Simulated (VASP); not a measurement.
# Ba2CaMoO6 (Fm-3m) in VASP: further runs

Ba2CaMoO6 is run at these levels: r2SCAN, PBEsol; tasks: single point.

Everything below comes from runs of VASP 6.6.1. Logs are shortened: lines on timing, memory, paths and dates and some standing lists are left out, and cuts for length are marked.

### Step 1. The cell of the first run

Symmetry: Fm-3m, No. 225, cubic system. Conventional cell: a = 8.392 Å, b = 8.392 Å, c = 8.392 Å, α = 90.00°, β = 90.00°, γ = 90.00°. Ba (site symmetry -43m) has 12 O at 2.97 Å and 4 Ca at 3.63 Å and 4 Mo at 3.63 Å within 3.9 Å. Within 3.0 Å of Ca (site symmetry m-3m) lie 6 O at 2.28 Å. Mo (site symmetry m-3m) has 6 O at 1.91 Å within 2.5 Å. Within 2.5 Å of O (site symmetry 4mm) lie 1 Mo at 1.91 Å and 1 Ca at 2.28 Å.

### Step 2. Single point, r2SCAN

Input file POSCAR:

```
Ba2CaMoO6
1.0
    0.0000000000      4.1961540000      4.1961540000
    4.1961540000      0.0000000000      4.1961540000
    4.1961540000      4.1961540000      0.0000000000
Ba Ca Mo O
2 1 1 6
Direct
    0.2500000000      0.2500000000      0.2500000000
    0.7500000000      0.7500000000      0.7500000000
    0.0000000000      0.0000000000      0.0000000000
    0.5000000000      0.5000000000      0.5000000000
    0.7281400000      0.2718600000      0.2718600000
    0.2718600000      0.7281400000      0.2718600000
    0.2718600000      0.7281400000      0.7281400000
    0.7281400000      0.2718600000      0.7281400000
    0.2718600000      0.2718600000      0.7281400000
    0.7281400000      0.7281400000      0.2718600000
```

Input file INCAR.step1:

```
PREC = Accurate
ENCUT = 520
ISMEAR = -1
SIGMA = 0.1
LREAL = False
LASPH = True
NELM = 60
NBANDS = 51
GGA = PE
ALGO = Normal
EDIFF = 1E-4
LWAVE = True
LCHARG = False
```

Input file INCAR.step2:

```
PREC = Accurate
ENCUT = 520
EDIFF = 1E-7
ISMEAR = -1
SIGMA = 0.1
LREAL = False
LASPH = True
NELM = 60
ALGO = Normal
ISIF = 2
LWAVE = False
LCHARG = False
METAGGA = R2SCAN
LMIXTAU = True
NBANDS = 51
ISTART = 1
```

Input file KPOINTS:

```
regular mesh
0
Gamma
  4 4 4
```

Potentials or basis: VASP PAW PBE potentials, release 64 (Ba_sv, Ca_sv, Mo_sv, O).

Run with:

```sh
$ cat potpaw_PBE.64/Ba_sv/POTCAR potpaw_PBE.64/Ca_sv/POTCAR potpaw_PBE.64/Mo_sv/POTCAR potpaw_PBE.64/O/POTCAR > POTCAR
$ cp INCAR.step1 INCAR
$ mpirun -np 1 vasp_std > vasp.out
$ cp INCAR.step2 INCAR
$ mpirun -np 1 vasp_std > vasp.out
```

OUTCAR:

```text
PREC = Accurate
   ENCUT = 520
   EDIFF = 1E-7
   ISMEAR = -1
   LREAL = False
   LASPH = True
   NELM = 60
   ISIF = 2
   METAGGA = R2SCAN
   ISTART = 1

 ion  position               nearest neighbor table
   1  0.250  0.250  0.250-   5 2.97   6 2.97   9 2.97   7 2.97   8 2.97   9 2.97   6 2.97   7 2.97
                            10 2.97   5 2.97   8 2.97  10 2.97   4 3.63   3 3.63   3 3.63   4 3.63
   2  0.750  0.750  0.750-   6 2.97   7 2.97   9 2.97   5 2.97   8 2.97   9 2.97   5 2.97   6 2.97
                            10 2.97   7 2.97   8 2.97  10 2.97   3 3.63   4 3.63   4 3.63   4 3.63
   3  0.000  0.000  0.000-   5 2.28   6 2.28   7 2.28   8 2.28   9 2.28  10 2.28   2 3.63   2 3.63
                             1 3.63   2 3.63   2 3.63   1 3.63   1 3.63   1 3.63
   4  0.500  0.500  0.500-   5 1.91   6 1.91   7 1.91   8 1.91   9 1.91  10 1.91   1 3.63   1 3.63
                             1 3.63   2 3.63   1 3.63   2 3.63   2 3.63   2 3.63
   5  0.728  0.272  0.272-   4 1.91   3 2.28   1 2.97   1 2.97   2 2.97   2 2.97
   6  0.272  0.728  0.272-   4 1.91   3 2.28   1 2.97   1 2.97   2 2.97   2 2.97
   7  0.272  0.728  0.728-   4 1.91   3 2.28   2 2.97   1 2.97   1 2.97   2 2.97
   8  0.728  0.272  0.728-   4 1.91   3 2.28   2 2.97   1 2.97   1 2.97   2 2.97
   9  0.272  0.272  0.728-   4 1.91   3 2.28   1 2.97   1 2.97   2 2.97   2 2.97
  10  0.728  0.728  0.272-   4 1.91   3 2.28   2 2.97   1 2.97   1 2.97   2 2.97

  LATTYP: Found a face centered cubic cell.
 ALAT       =     8.3923080000

  Lattice vectors:

 A1 = (   0.0000000000,   4.1961540000,   4.1961540000)
 A2 = (   4.1961540000,   0.0000000000,   4.1961540000)
 A3 = (   4.1961540000,   4.1961540000,   0.0000000000)

Analysis of symmetry for initial positions (statically):
=====================================================================
 Subroutine PRICEL returns:
 Original cell was already a primitive cell.

 Routine SETGRP: Setting up the symmetry group for a
 face centered cubic supercell.

 Subroutine GETGRP returns: Found 48 space group operations
 (whereof 48 operations were pure point group operations)
 out of a pool of 48 trial point group operations.

The static configuration has the point symmetry O_h .

Analysis of symmetry for dynamics (positions and initial velocities):
=====================================================================
 Subroutine PRICEL returns:
 Original cell was already a primitive cell.

 Routine SETGRP: Setting up the symmetry group for a
 face centered cubic supercell.

 Subroutine GETGRP returns: Found 48 space group operations
 (whereof 48 operations were pure point group operations)
 out of a pool of 48 trial point group operations.

The dynamic configuration has the point symmetry O_h .

[... 111 lines left out ...]
   EFERMI =   0.00;   METHOD = LEGACY
   ISMEAR =    -1;   SIGMA  =   0.10  broadening in eV -4-tet -1-fermi 0-gaus
   EFERMI_NEDOS =   21; number of points for ismear=-14 and -15
   IALGO  =     38    algorithm
   IMIX   =      4    mixing-type and parameters
     AMIX     =   0.40;   BMIX     =  1.00
     AMIX_MAG =   1.60;   BMIX_MAG =  1.00
  volume/ion in A,a.u.               =      14.78        99.72
  Fermi-wavevector in a.u.,A,eV,Ry     =   1.334269  2.521403 24.222097  1.780274
  Thomas-Fermi vector in A             =   2.463063
   LORBIT       =      0    0 simple, 1 ext, 2 COOP (PROOUT), +10 PAW based schemes
   METAGGA = R2SCAN    functional components
   LHFCALC =     F    Hartree Fock is set to
   AEXX    =    0.0000 exact exchange contribution
   IVDW    =     0    specifies the selected vdW correction
   LEPSILON=     F    determine dielectric tensor
   LRPA    =     F    only Hartree local field effects (RPA)
 non-spin polarized calculation
  energy-cutoff  :      520.00
  volume of cell :      147.77
 maximum number of plane-waves:      3996
 NGX is ok and might be reduce to    48
   NGX = 23   NGY = 23   NGZ = 23

 number of electron      80.0000018 magnetization

 Free energy of the ion-electron system (eV)
  ---------------------------------------------------
  ext. energy  EPLUGINS =         0.00000000
  ---------------------------------------------------
  free energy    TOTEN  =      -151.21185970 eV

  energy without entropy =     -151.21185667  energy(sigma->0) =     -151.21185818

 E-fermi :   3.9225     XC(G=0): -11.1835

 val. band max:        2.6030630760   @ k =   0.0000   0.0000   0.0000
 cond. band min:       5.1169719462   @ k =   0.5000   0.5000   0.0000
 fundamental gap:      2.5139088702
 Fermi energy:         3.9225351882

 k-point     1 :       0.0000    0.0000    0.0000
  band No.  band energies     occupation
      1     -60.8425      2.00000
      2     -36.0077      2.00000
      3     -34.2148      2.00000
      4     -34.2148      2.00000
      5     -34.2148      2.00000
      6     -23.6529      2.00000
[... 421 lines left out ...]
     50      10.5410      0.00000
     51      10.7654      0.00000

------------------------ aborting loop because EDIFF is reached ----------------------------------------

  FORCE on cell =-STRESS in cart. coord.  units (eV):
  Direction    XX          YY          ZZ          XY          YZ          ZX
  --------------------------------------------------------------------------------------
  -------------------------------------------------------------------------------------
  Total        1.6873215      1.6873215      1.6873215     -0.0000000     -0.0000000      0.0000000
  in kB       18.2946524     18.2946524     18.2946524     -0.0000000     -0.0000000      0.0000000
  external PRESSURE =      18.2946524 kB  Pullay stress =       0.0000000 kB

 VOLUME and BASIS-vectors are now :
 -----------------------------------------------------------------------------
  energy-cutoff  :      520.00
  volume of cell :      147.77
      direct lattice vectors                 reciprocal lattice vectors
     0.000000000  4.196154000  4.196154000    -0.119156733  0.119156733  0.119156733
     4.196154000  0.000000000  4.196154000     0.119156733 -0.119156733  0.119156733
     4.196154000  4.196154000  0.000000000     0.119156733  0.119156733 -0.119156733

 POSITION                                       TOTAL-FORCE (eV/Angst)
 -----------------------------------------------------------------------------------
      2.09808      2.09808      2.09808         0.000000     -0.000000     -0.000000
      6.29423      6.29423      6.29423         0.000000     -0.000000      0.000000
      0.00000      0.00000      0.00000         0.000000     -0.000000     -0.000000
      4.19615      4.19615      4.19615         0.000000     -0.000000      0.000000
      2.28153      4.19615      4.19615        -0.238576     -0.000000      0.000000
      4.19615      2.28153      4.19615         0.000000     -0.238576      0.000000
      6.11078      4.19615      4.19615         0.238576     -0.000000      0.000000
      4.19615      6.11078      4.19615         0.000000      0.238576      0.000000
      4.19615      4.19615      2.28153         0.000000     -0.000000     -0.238576
      4.19615      4.19615      6.11078         0.000000     -0.000000      0.238576
 -----------------------------------------------------------------------------------
    total drift:                               -0.000000     -0.000000      0.000000

  FREE ENERGIE OF THE ION-ELECTRON SYSTEM (eV)
  ---------------------------------------------------
  free  energy   TOTEN  =      -151.2118597011 eV

  energy  without entropy=     -151.2118566684  energy(sigma->0) =     -151.21185818
```

OUTCAR.step1:

```text
PREC = Accurate
   ENCUT = 520
   ISMEAR = -1
   LREAL = False
   LASPH = True
   NELM = 60
[... 668 lines left out ...]
      4.19615      6.11078      4.19615         0.000000      0.473845     -0.000000
      4.19615      4.19615      2.28153         0.000000      0.000000     -0.473845
      4.19615      4.19615      6.11078         0.000000      0.000000      0.473845
 -----------------------------------------------------------------------------------
    total drift:                               -0.000000     -0.000000      0.000000

  FREE ENERGIE OF THE ION-ELECTRON SYSTEM (eV)
  ---------------------------------------------------
  free  energy   TOTEN  =       -73.2333450607 eV

  energy  without entropy=      -73.2333306484  energy(sigma->0) =      -73.23333785
```

Run time: 5.4 min. Hardware: 1 thread of Intel Xeon Platinum 8175M at 2.50GHz (Skylake/Cascade Lake), shared host; peak memory 0.4 GiB.

What came out:

```
Free energy            : -151.2119 eV
Pressure               : 1.8 GPa
Largest force          : 0.239 eV/Å
Band gap on the k mesh : 2.51 eV (least direct gap 2.59 eV)
```

Forces on the atoms (eV/Å):
```
Ba   0.000  0.000  0.000
Ba   0.000  0.000  0.000
Ca   0.000  0.000  0.000
Mo   0.000  0.000  0.000
O   -0.239  0.000  0.000
O    0.000 -0.239  0.000
O    0.239  0.000  0.000
O    0.000  0.239  0.000
O    0.000  0.000 -0.239
O    0.000  0.000  0.239
```

Levels at points of the mesh, in eV from the valence-band top:
```tsv
k point	band 38	band 39	band 40	band 41	band 42	band 43
(0.00, 0.00, 0.00)	0.00	0.00	0.00	2.88	2.88	2.88
(0.50, 0.00, 0.00)	-0.48	-0.48	-0.30	3.17	3.26	3.26
(0.50, 0.50, 0.00)	-0.58	-0.58	-0.07	2.51	3.62	3.62
```

Caveat: the PAW data sets were made with another functional, which shifts forces and pressure a little; spin-orbit coupling is left out, which moves the levels of the heavy elements. A k mesh can miss the band edges.

### Step 3. Single point, r2SCAN

POSCAR is that of step 2.

Input file INCAR.step1:

```
SYSTEM = Ba2CaMoO6
ALGO = Normal ; EDIFF = 1E-4
ENCUT = 520 ; GGA = PE
ISMEAR = -1 ; LASPH = .TRUE.
LCHARG = .FALSE. ; LREAL = .FALSE.
LWAVE = .TRUE. ; NBANDS = 51
NELM = 60 ; PREC = Accurate
SIGMA = 0.1
```

Input file INCAR.step2:

```
SYSTEM = Ba2CaMoO6
ALGO = Normal ; EDIFF = 1E-6
ENCUT = 520 ; ISIF = 2
ISMEAR = -1 ; ISTART = 1
LASPH = .TRUE. ; LCHARG = .TRUE.
LELF = .TRUE. ; LMIXTAU = .TRUE.
LREAL = .FALSE. ; LVHAR = .TRUE.
LWAVE = .FALSE. ; METAGGA = R2SCAN
NBANDS = 51 ; NELM = 60
PREC = Accurate ; SIGMA = 0.1
```

Input file KPOINTS:

```
k-points
0
G
  4 4 4
  0 0 0
```

Potentials or basis: VASP PAW PBE potentials, release 64 (Ba_sv, Ca_sv, Mo_sv, O).

Run with:

```sh
$ cat potpaw_PBE.64/Ba_sv/POTCAR potpaw_PBE.64/Ca_sv/POTCAR potpaw_PBE.64/Mo_sv/POTCAR potpaw_PBE.64/O/POTCAR > POTCAR
$ cp INCAR.step1 INCAR
$ mpirun -np 1 vasp_std > vasp.out
$ cp INCAR.step2 INCAR
$ mpirun -np 1 vasp_std > vasp.out
```

It took 6.4 min on 1 thread of Intel Xeon Platinum 8175M at 2.50GHz (Skylake/Cascade Lake), shared host; peak memory 0.4 GiB.

Results (log left out):

- Free energy: -151.2119 eV
- Pressure: 1.8 GPa
- Largest force: 0.239 eV/Å
- Band gap on the k mesh: 2.51 eV (least direct gap 2.59 eV)

Forces on the atoms (eV/Å):
```
Ba   0.000  0.000  0.000
Ba   0.000  0.000  0.000
Ca   0.000  0.000  0.000
Mo   0.000  0.000  0.000
O   -0.239  0.000  0.000
O    0.000 -0.239  0.000
O    0.239  0.000  0.000
O    0.000  0.239  0.000
O    0.000  0.000 -0.239
O    0.000  0.000  0.239
```

Levels at points of the mesh, in eV from the valence-band top:
```csv
k point,band 37,band 38,band 39,band 40,band 41,band 42,band 43,band 44
"(0.00, 0.00, 0.00)",-0.37,0.00,0.00,0.00,2.88,2.88,2.88,5.07
"(0.50, 0.00, 0.00)",-0.82,-0.48,-0.48,-0.30,3.17,3.26,3.26,6.90
"(0.50, 0.50, 0.00)",-0.98,-0.58,-0.58,-0.07,2.51,3.62,3.62,6.53
```

Caveat: the PAW data sets were made with another functional, which shifts forces and pressure a little; spin-orbit coupling is left out, which moves the levels of the heavy elements.

(Part 1 of 2 ends here.)
